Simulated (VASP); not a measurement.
Set up this calculation in VASP 6.6.1, as the native input.

```yaml
Task: single point
Functional: PBE
Potentials_or_basis: VASP PAW PBE potentials, release 64 (Y_sv, Na_pv, S)
Cutoff: 520 eV
k_mesh: 2 × 2 × 2
Occupations: fermi-dirac, width 0.05 eV
Spin: no spin polarisation
Dipole_correction: no
Further_INCAR_settings: LREAL = Auto; ALGO = Fast; EDIFF = 1e-06; NBANDS = 70
```

The structure of Na3Y4S8 (a cell with a defect) lies in POSCAR:

```
Na3Y4S8
1.0
    7.9239695500      0.0000005800      0.0000002000
   -3.9619852700      6.8623586400     -0.0000001000
   -1.9809926400      1.1437263400      6.6249779500
Y Na S
4 3 8
Direct
    0.2417482800      0.2531347310      0.4808462762
    0.2540541319      0.7469795438      0.5156411160
    0.7567107653      0.2495247136      0.5045328300
    0.7480019982      0.7483458357      0.5016191677
    0.0081235856      0.0089115479      0.0033345016
    0.4859759559     -0.0114024831     -0.0024729287
    0.5790013042      0.4968947542      0.0030878494
    0.1260737516      0.3738077668      0.7266860431
    0.3829242441      0.1186089677      0.2710171941
    0.1197087027      0.8876581549      0.7243230243
    0.3803839710      0.6279893960      0.2748037806
    0.6087403867      0.3681454359      0.7108847683
    0.8664899274      0.1149614805      0.2664069000
    0.6276331756      0.8768610005      0.7399435891
    0.8919821127      0.6270864278      0.2890984542
```

One way to write it, as run:

INCAR

```
SYSTEM = Na3Y4S8
PREC = Accurate ; ENCUT = 520
EDIFF = 1E-6 ; ISMEAR = -1
SIGMA = 0.05 ; LREAL = Auto
LASPH = .TRUE. ; NELM = 100
ALGO = Fast ; ISIF = 2
LWAVE = .FALSE. ; LCHARG = .FALSE.
GGA = PE ; NBANDS = 70
```

KPOINTS

```
Automatic mesh
0
G
  2 2 2
  0 0 0
```

Potentials or basis: VASP PAW PBE potentials, release 64 (Y_sv, Na_pv, S).

Command:

```sh
$ cat potpaw_PBE.64/Y_sv/POTCAR potpaw_PBE.64/Na_pv/POTCAR potpaw_PBE.64/S/POTCAR > POTCAR
$ mpirun -np 1 vasp_std > vasp.out
```

It gave:

```json
{"Pressure": "1.2 GPa", "Largest force": "0.573 eV/Å", "Band gap on the k mesh": "none (metal or under the smearing width)"}
```

Caveat: the k mesh is coarse (spacing up to 0.47 Å⁻¹), so the values aren't converged.

It took 6.8 min on 1 thread of Intel(R) Xeon(R) Platinum 8488C (Sapphire Rapids), on a shared host, peak memory 0.49 GiB.
